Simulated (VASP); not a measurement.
# FeCuSO (P4/nmm) in VASP: a series of runs

The runs below take FeCuSO through single point, with PBE.

Program: VASP 6.6.1. These are calculated values, not measurements. Logs are shortened: lines on timing, memory, paths and dates and some standing lists are left out, and cuts for length are marked.

## (1) The crystal as given

Symmetry: P4/nmm, No. 129, tetragonal system. Conventional cell: a = 3.831 Å, b = 3.831 Å, c = 8.666 Å, α = 90.00°, β = 90.00°, γ = 90.00°. Cu (site symmetry -4m2) has 4 S at 2.34 Å as nearest neighbours. S (site symmetry 4mm) is surrounded by 4 Cu at 2.34 Å. Fe (site symmetry -4m2) is surrounded by 4 O at 2.02 Å. O (site symmetry 4mm) is surrounded by 4 Fe at 2.02 Å.

## (2) Single point, PBE

Input file INCAR:

```
ALGO = Normal
EDIFF = 1E-6
ENCUT = 520
GGA = PE
ISIF = 2
ISMEAR = -1
LASPH = T
LCHARG = T
LELF = T
LREAL = F
LVHAR = T
LWAVE = F
NBANDS = 41
NELM = 100
PREC = Accurate
SIGMA = 0.1
```

Input file KPOINTS:

```
k-points
0
Gamma
  5 5 2
```

Input file POSCAR:

```
FeCuSO
1.0
    3.8309870000      0.0000000000      0.0000000000
    0.0000000000      3.8309870000      0.0000000000
    0.0000000000      0.0000000000      8.6655550000
Cu S Fe O
2 2 2 2
Direct
    0.7500000000      0.2500000000      0.5000000000
    0.2500000000      0.7500000000      0.5000000000
    0.2500000000      0.2500000000      0.3442000000
    0.7500000000      0.7500000000      0.6558000000
    0.2500000000      0.7500000000      0.0000000000
    0.7500000000      0.2500000000      0.0000000000
    0.2500000000      0.2500000000      0.9256000000
    0.7500000000      0.7500000000      0.0744000000
```

Potentials or basis: VASP PAW PBE potentials, release 64 (Cu, S, Fe, O).

Command:

```console
$ cat potpaw_PBE.64/Cu/POTCAR potpaw_PBE.64/S/POTCAR potpaw_PBE.64/Fe/POTCAR potpaw_PBE.64/O/POTCAR > POTCAR
$ mpirun -np 1 vasp_std > vasp.out
```

OUTCAR:

```text
EDIFF = 1E-6
   ENCUT = 520
   GGA = PE
   ISIF = 2
   ISMEAR = -1
   LASPH = T
   LREAL = F
   NELM = 100
   PREC = Accurate

 ion  position               nearest neighbor table
   1  0.750  0.250  0.500-   3 2.34   4 2.34   4 2.34   3 2.34   2 2.71   2 2.71   2 2.71   2 2.71

   2  0.250  0.750  0.500-   3 2.34   4 2.34   3 2.34   4 2.34   1 2.71   1 2.71   1 2.71   1 2.71

   3  0.250  0.250  0.344-   1 2.34   2 2.34   2 2.34   1 2.34
   4  0.750  0.750  0.656-   1 2.34   2 2.34   1 2.34   2 2.34
   5  0.250  0.750  0.000-   7 2.02   8 2.02   7 2.02   8 2.02   6 2.71   6 2.71   6 2.71   6 2.71

   6  0.750  0.250  0.000-   7 2.02   8 2.02   8 2.02   7 2.02   5 2.71   5 2.71   5 2.71   5 2.71

   7  0.250  0.250  0.926-   5 2.02   6 2.02   5 2.02   6 2.02
   8  0.750  0.750  0.074-   5 2.02   6 2.02   6 2.02   5 2.02

  LATTYP: Found a simple tetragonal cell.
 ALAT       =     3.8309870000
 C/A-ratio  =     2.2619640839

  Lattice vectors:

 A1 = (   3.8309870000,   0.0000000000,   0.0000000000)
 A2 = (   0.0000000000,   3.8309870000,   0.0000000000)
 A3 = (   0.0000000000,   0.0000000000,   8.6655550000)

Analysis of symmetry for initial positions (statically):
=====================================================================
 Subroutine PRICEL returns:
 Original cell was already a primitive cell.

 Routine SETGRP: Setting up the symmetry group for a
 simple tetragonal supercell.

 Subroutine GETGRP returns: Found 16 space group operations
 (whereof  4 operations were pure point group operations)
 out of a pool of 16 trial point group operations.

The static configuration has the point symmetry C_2h.
 The point group associated with its full space group is D_4h.

Analysis of symmetry for dynamics (positions and initial velocities):
=====================================================================
 Subroutine PRICEL returns:
 Original cell was already a primitive cell.

 Routine SETGRP: Setting up the symmetry group for a
 simple tetragonal supercell.

 Subroutine GETGRP returns: Found 16 space group operations
 (whereof  4 operations were pure point group operations)
 out of a pool of 16 trial point group operations.

The dynamic configuration has the point symmetry C_2h.
 The point group associated with its full space group is D_4h.

 Subroutine INISYM returns: Found 16 space group operations
 (whereof  4 operations are pure point group operations),
 and found     1 'primitive' translations

----------------------------------------------------------------------------------------

                                     Primitive cell

  volume of cell :     127.1797

  direct lattice vectors                    reciprocal lattice vectors
     3.830987000  0.000000000  0.000000000     0.261029338  0.000000000  0.000000000
     0.000000000  3.830987000  0.000000000     0.000000000  0.261029338  0.000000000
     0.000000000  0.000000000  8.665555000     0.000000000  0.000000000  0.115399418

  length of vectors
     3.830987000  3.830987000  8.665555000     0.261029338  0.261029338  0.115399418

  position of ions in fractional coordinates (direct lattice)
     0.750000000  0.250000000  0.500000000
     0.250000000  0.750000000  0.500000000
     0.250000000  0.250000000  0.344200000
     0.750000000  0.750000000  0.655800000
     0.250000000  0.750000000  0.000000000
     0.750000000  0.250000000  0.000000000
     0.250000000  0.250000000  0.925600000
     0.750000000  0.750000000  0.074400000

  ion indices of the primitive-cell ions
   primitive index   ion index
                 1           1
                 2           2
                 3           3
                 4           4
                 5           5
                 6           6
                 7           7
                 8           8

----------------------------------------------------------------------------------------

 KPOINTS: k-points

Automatic generation of k-mesh.
 Grid dimensions read from file:
 generate k-points for:    5    5    2

 Generating k-lattice:

  Cartesian coordinates                     Fractional coordinates (reciprocal lattice)
     0.052205868  0.000000000  0.000000000     0.200000000  0.000000000  0.000000000
     0.000000000  0.052205868  0.000000000     0.000000000  0.200000000  0.000000000
     0.000000000  0.000000000  0.057699709     0.000000000  0.000000000  0.500000000

  Length of vectors
     0.052205868  0.052205868  0.057699709

  Shift w.r.t. Gamma in fractional coordinates (k-lattice)
     0.000000000  0.000000000  0.000000000

 Subroutine IBZKPT returns following result:
 ===========================================

 Found     12 irreducible k-points:

 Following reciprocal coordinates:
            Coordinates               Weight
  0.000000  0.000000  0.000000      1.000000
  0.200000  0.000000  0.000000      4.000000
  0.400000  0.000000  0.000000      4.000000
  0.200000  0.200000  0.000000      4.000000
  0.400000  0.200000  0.000000      8.000000
  0.400000  0.400000  0.000000      4.000000
  0.000000  0.000000  0.500000      1.000000
  0.200000  0.000000  0.500000      4.000000
  0.400000  0.000000  0.500000      4.000000
  0.200000  0.200000  0.500000      4.000000
  0.400000  0.200000  0.500000      8.000000
  0.400000  0.400000  0.500000      4.000000
   k-points           NKPTS =     12   k-points in BZ     NKDIM =     12   number of bands    NBANDS=     41
   number of dos      NEDOS =    301   number of ions     NIONS =      8
   total plane-waves  NPLWV =  50176
   dimension x,y,z NGX =    28 NGY =   28 NGZ =   64
   dimension x,y,z NGXF=    56 NGYF=   56 NGZF=  128
   ions per type =               2   2   2   2
   NGX,Y,Z   is equivalent  to a cutoff of  12.15, 12.15, 12.28 a.u.
   NGXF,Y,Z  is equivalent  to a cutoff of  24.30, 24.30, 24.56 a.u.
 SYSTEM =  unknown system
   PREC   = accura    normal or accurate (medium, high low for compatibility)
   ISTART =      0    job   : 0-new  1-cont  2-samecut
   ICHARG =      2    charge: 1-file 2-atom 10-const
   ISPIN  =      1    spin polarized calculation?
   LNONCOLLINEAR =      F non collinear calculations
   LSORBIT =      F    spin-orbit coupling
   LASPH  =      T    aspherical Exc in radial PAW
   ENCUT  =  520.0 eV  38.22 Ry    6.18 a.u.   7.12  7.12 16.11*2*pi/ulx,y,z
   NELM   =    100;   NELMIN=  2; NELMDL= -5     # of ELM steps
   EDIFF  = 0.1E-05   stopping-criterion for ELM
[... 8 lines left out ...]
   TEBEG  =    0.0;   TEEND  =   0.0 temperature during run
   PSTRESS=    0.0 pullay stress
   NELECT =      62.0000    total number of electrons
   NUPDOWN=      -1.0000    fix difference up-down
   EMIN   =  10.00;   EMAX   =-10.00  energy-range for DOS
   EFERMI =   0.00;   METHOD = LEGACY
   ISMEAR =    -1;   SIGMA  =   0.10  broadening in eV -4-tet -1-fermi 0-gaus
   EFERMI_NEDOS =   21; number of points for ismear=-14 and -15
   IALGO  =     38    algorithm
   IMIX   =      4    mixing-type and parameters
     AMIX     =   0.40;   BMIX     =  1.00
     AMIX_MAG =   1.60;   BMIX_MAG =  1.00
  volume/ion in A,a.u.               =      15.90       107.28
  Fermi-wavevector in a.u.,A,eV,Ry     =   1.288446  2.434809 22.586930  1.660093
  Thomas-Fermi vector in A             =   2.420399
   LORBIT       =      0    0 simple, 1 ext, 2 COOP (PROOUT), +10 PAW based schemes
   GGA     = PE    functional components
   LHFCALC =     F    Hartree Fock is set to
   AEXX    =    0.0000 exact exchange contribution
   IVDW    =     0    specifies the selected vdW correction
   LEPSILON=     F    determine dielectric tensor
   LRPA    =     F    only Hartree local field effects (RPA)
 non-spin polarized calculation
  energy-cutoff  :      520.00
  volume of cell :      127.18
 maximum number of plane-waves:      3438
   NGX = 15   NGY = 15   NGZ = 33

 number of electron      61.9999906 magnetization

 Free energy of the ion-electron system (eV)
  ---------------------------------------------------
  ext. energy  EPLUGINS =         0.00000000
  ---------------------------------------------------
  free energy    TOTEN  =       -43.39787244 eV

  energy without entropy =      -42.95596698  energy(sigma->0) =      -43.17691971

 E-fermi :   3.3786     XC(G=0): -10.0787

 val. band max:        3.3565850042   @ k =   0.0000   0.0000   0.0000
 cond. band min:       3.3797614936   @ k =   0.4000   0.4000   0.5000
 fundamental gap:      0.0231764893
 Fermi energy:         3.3785674757

 k-point     1 :       0.0000    0.0000    0.0000
  band No.  band energies     occupation
      1     -16.2571      2.00000
      2     -15.6370      2.00000
      3      -9.9723      2.00000
      4      -9.0611      2.00000
      5      -2.1344      2.00000
      6      -2.1344      2.00000
[... 33 lines left out ...]
     40       8.2867      0.00000
     41       9.6049      0.00000

 k-point     2 :       0.2000    0.0000    0.0000
  band No.  band energies     occupation
      1     -16.1471      2.00000
      2     -15.6398      2.00000
      3      -9.7976      2.00000
      4      -9.0386      2.00000
      5      -2.3932      2.00000
      6      -2.2634      2.00000
[... 33 lines left out ...]
     40       8.8104      0.00000
     41       9.6211      0.00000

 k-point     3 :       0.4000    0.0000    0.0000
  band No.  band energies     occupation
      1     -15.9035      2.00000
      2     -15.7061      2.00000
      3      -9.4012      2.00000
      4      -9.0956      2.00000
      5      -2.7925      2.00000
      6      -2.7752      2.00000
[... 347 lines left out ...]
      2     -15.6674      2.00000
      3      -9.2762      2.00000
      4      -9.0175      2.00000
      5      -3.1097      2.00000
      6      -3.1017      2.00000
[... 33 lines left out ...]
     40       9.2695      0.00000
     41       9.9191      0.00000

 k-point    12 :       0.4000    0.4000    0.5000
  band No.  band energies     occupation
      1     -15.6858      2.00000
      2     -15.6228      2.00000
      3      -9.0217      2.00000
      4      -8.9179      2.00000
      5      -3.5394      2.00000
      6      -3.5280      2.00000
[... 33 lines left out ...]
     40       8.8379      0.00000
     41       9.6158      0.00000

------------------------ aborting loop because EDIFF is reached ----------------------------------------

  FORCE on cell =-STRESS in cart. coord.  units (eV):
  Direction    XX          YY          ZZ          XY          YZ          ZX
  --------------------------------------------------------------------------------------
  -------------------------------------------------------------------------------------
  Total      -10.4978490    -10.4978490     -3.7085488      0.0000000     -0.0000000      0.0000000
  in kB     -132.2492337   -132.2492337    -46.7193547      0.0000000     -0.0000000      0.0000000
  external PRESSURE =    -103.7392740 kB  Pullay stress =       0.0000000 kB

 VOLUME and BASIS-vectors are now :
 -----------------------------------------------------------------------------
  energy-cutoff  :      520.00
  volume of cell :      127.18
      direct lattice vectors                 reciprocal lattice vectors
     3.830987000  0.000000000  0.000000000     0.261029338  0.000000000  0.000000000
     0.000000000  3.830987000  0.000000000     0.000000000  0.261029338  0.000000000
     0.000000000  0.000000000  8.665555000     0.000000000  0.000000000  0.115399418

 POSITION                                       TOTAL-FORCE (eV/Angst)
 -----------------------------------------------------------------------------------
      2.87324      0.95775      4.33278         0.000000      0.000000      0.000000
      0.95775      2.87324      4.33278         0.000000     -0.000000      0.000000
      0.95775      0.95775      2.98268         0.000000      0.000000      0.162414
      2.87324      2.87324      5.68287         0.000000      0.000000     -0.162414
      0.95775      2.87324      0.00000        -0.000000      0.000000     -0.000000
      2.87324      0.95775      0.00000        -0.000000      0.000000      0.000000
      0.95775      0.95775      8.02084         0.000000      0.000000      0.995625
      2.87324      2.87324      0.64472        -0.000000      0.000000     -0.995625
 -----------------------------------------------------------------------------------
    total drift:                                0.000000      0.000000     -0.000000

  FREE ENERGIE OF THE ION-ELECTRON SYSTEM (eV)
  ---------------------------------------------------
  free  energy   TOTEN  =       -43.3978724360 eV

  energy  without entropy=      -42.9559669771  energy(sigma->0) =      -43.17691971
```

Wall time 1.7 min (1 thread of Intel Xeon Platinum 8259CL at 2.50GHz (Skylake/Cascade Lake), shared host); peak memory 0.25 GiB.

What came out:

* Free energy: -43.3979 eV
* Pressure: -10.4 GPa
* Largest force: 0.996 eV/Å
* Band gap on the k mesh: none (metal or under the smearing width)

Forces in eV/Å, atoms in the order of the input:
```
Cu   0.000  0.000  0.000
Cu   0.000  0.000  0.000
S    0.000  0.000  0.162
S    0.000  0.000 -0.162
Fe   0.000  0.000  0.000
Fe   0.000  0.000  0.000
O    0.000  0.000  0.996
O    0.000  0.000 -0.996
```

Levels at points of the mesh, in eV from the Fermi level:
| k point | band 27 | band 28 | band 29 | band 30 | band 31 | band 32 |
| --- | --- | --- | --- | --- | --- | --- |
| (0.00, 0.00, 0.00) | -0.03 | -0.02 | -0.02 | 0.14 | 0.15 | 0.33 |
| (0.00, 0.00, 0.50) | -0.21 | -0.06 | -0.06 | 0.15 | 0.41 | 0.41 |

Caveat: the k mesh is coarse (spacing up to 0.36 Å⁻¹), so the values aren't converged; the run has no spin polarisation; semilocal functionals often make such compounds metallic where correlation or magnetic order opens a gap, which also shifts bond lengths. Spin polarisation is off, so any magnetic state and its effect on volume and gap are missing.

## (3) Single point, PBE

Input file INCAR:

```
PREC = Accurate
ENCUT = 520
EDIFF = 1E-6
ISMEAR = -1
SIGMA = 0.1
LREAL = F
LASPH = T
NELM = 100
ALGO = Fast
ISIF = 2
LWAVE = F
LCHARG = T
GGA = PE
LELF = T
LVHAR = T
NBANDS = 41
```

Input file KPOINTS:

```
Automatic mesh
0
Gamma
  8 8 3
```

POSCAR is that of step 2.

Potentials or basis: VASP PAW PBE potentials, release 64 (Cu, S, Fe, O).

Command:

```console
$ cat potpaw_PBE.64/Cu/POTCAR potpaw_PBE.64/S/POTCAR potpaw_PBE.64/Fe/POTCAR potpaw_PBE.64/O/POTCAR > POTCAR
$ mpirun -np 1 vasp_std > vasp.out
```

OUTCAR:

```text
PREC = Accurate
   ENCUT = 520
   EDIFF = 1E-6
   ISMEAR = -1
   LREAL = F
   LASPH = T
   NELM = 100
   ISIF = 2
   GGA = PE

 ion  position               nearest neighbor table
   1  0.750  0.250  0.500-   3 2.34   4 2.34   4 2.34   3 2.34   2 2.71   2 2.71   2 2.71   2 2.71

   2  0.250  0.750  0.500-   3 2.34   4 2.34   3 2.34   4 2.34   1 2.71   1 2.71   1 2.71   1 2.71

   3  0.250  0.250  0.344-   1 2.34   2 2.34   2 2.34   1 2.34
   4  0.750  0.750  0.656-   1 2.34   2 2.34   1 2.34   2 2.34
   5  0.250  0.750  0.000-   7 2.02   8 2.02   7 2.02   8 2.02   6 2.71   6 2.71   6 2.71   6 2.71

   6  0.750  0.250  0.000-   7 2.02   8 2.02   8 2.02   7 2.02   5 2.71   5 2.71   5 2.71   5 2.71

   7  0.250  0.250  0.926-   5 2.02   6 2.02   5 2.02   6 2.02
   8  0.750  0.750  0.074-   5 2.02   6 2.02   6 2.02   5 2.02

  LATTYP: Found a simple tetragonal cell.
 ALAT       =     3.8309870000
 C/A-ratio  =     2.2619640839

  Lattice vectors:

 A1 = (   3.8309870000,   0.0000000000,   0.0000000000)
 A2 = (   0.0000000000,   3.8309870000,   0.0000000000)
[... 188 lines left out ...]

  energy without entropy =      -42.94333951  energy(sigma->0) =      -43.16588895

 E-fermi :   3.3864     XC(G=0): -10.0783

 val. band max:        3.3784349543   @ k =   0.2500   0.1250   0.0000
 cond. band min:       3.3865743387   @ k =   0.5000   0.0000   0.0000
 fundamental gap:      0.0081393844
 Fermi energy:         3.3863826797

 k-point     1 :       0.0000    0.0000    0.0000
  band No.  band energies     occupation
      1     -16.2532      2.00000
      2     -15.6329      2.00000
      3      -9.9755      2.00000
      4      -9.0639      2.00000
      5      -2.1300      2.00000
      6      -2.1300      2.00000
[... 1045 lines left out ...]
     40       9.4497      0.00000
     41       9.8668      0.00000

 [... further k-points ...]
[... 5 lines left out ...]
  --------------------------------------------------------------------------------------
  -------------------------------------------------------------------------------------
  Total      -10.5237525    -10.5237525     -3.5759645      0.0000000     -0.0000000      0.0000000
  in kB     -132.5755599   -132.5755599    -45.0490923      0.0000000     -0.0000000      0.0000000
  external PRESSURE =    -103.4000707 kB  Pullay stress =       0.0000000 kB

 VOLUME and BASIS-vectors are now :
 -----------------------------------------------------------------------------
  energy-cutoff  :      520.00
  volume of cell :      127.18
      direct lattice vectors                 reciprocal lattice vectors
     3.830987000  0.000000000  0.000000000     0.261029338  0.000000000  0.000000000
     0.000000000  3.830987000  0.000000000     0.000000000  0.261029338  0.000000000
     0.000000000  0.000000000  8.665555000     0.000000000  0.000000000  0.115399418

 POSITION                                       TOTAL-FORCE (eV/Angst)
 -----------------------------------------------------------------------------------
      2.87324      0.95775      4.33278         0.000000     -0.000000      0.000000
      0.95775      2.87324      4.33278        -0.000000     -0.000000      0.000000
      0.95775      0.95775      2.98268         0.000000     -0.000000      0.147985
      2.87324      2.87324      5.68287        -0.000000      0.000000     -0.147985
      0.95775      2.87324      0.00000         0.000000      0.000000      0.000000
      2.87324      0.95775      0.00000        -0.000000     -0.000000     -0.000000
      0.95775      0.95775      8.02084         0.000000     -0.000000      0.936935
      2.87324      2.87324      0.64472         0.000000      0.000000     -0.936935
 -----------------------------------------------------------------------------------
    total drift:                                0.000000      0.000000     -0.000000

  FREE ENERGIE OF THE ION-ELECTRON SYSTEM (eV)
  ---------------------------------------------------
  free  energy   TOTEN  =       -43.3884383869 eV

  energy  without entropy=      -42.9433395129  energy(sigma->0) =      -43.16588895
```

It took 4.1 min on 1 thread of Intel Xeon Platinum 8259CL at 2.50GHz (Skylake/Cascade Lake), shared host; peak memory 0.31 GiB.

What came out:

```
Free energy            : -43.3884 eV
Pressure               : -10.3 GPa
Largest force          : 0.937 eV/Å
Band gap on the k mesh : none (metal or under the smearing width)
```

Forces in eV/Å, atoms in the order of the input:
```
Cu   0.000  0.000  0.000
Cu   0.000  0.000  0.000
S    0.000  0.000  0.148
S    0.000  0.000 -0.148
Fe   0.000  0.000  0.000
Fe   0.000  0.000  0.000
O    0.000  0.000  0.937
O    0.000  0.000 -0.937
```

Caveat: the run has no spin polarisation; semilocal functionals often make such compounds metallic where correlation or magnetic order opens a gap, which also shifts bond lengths.
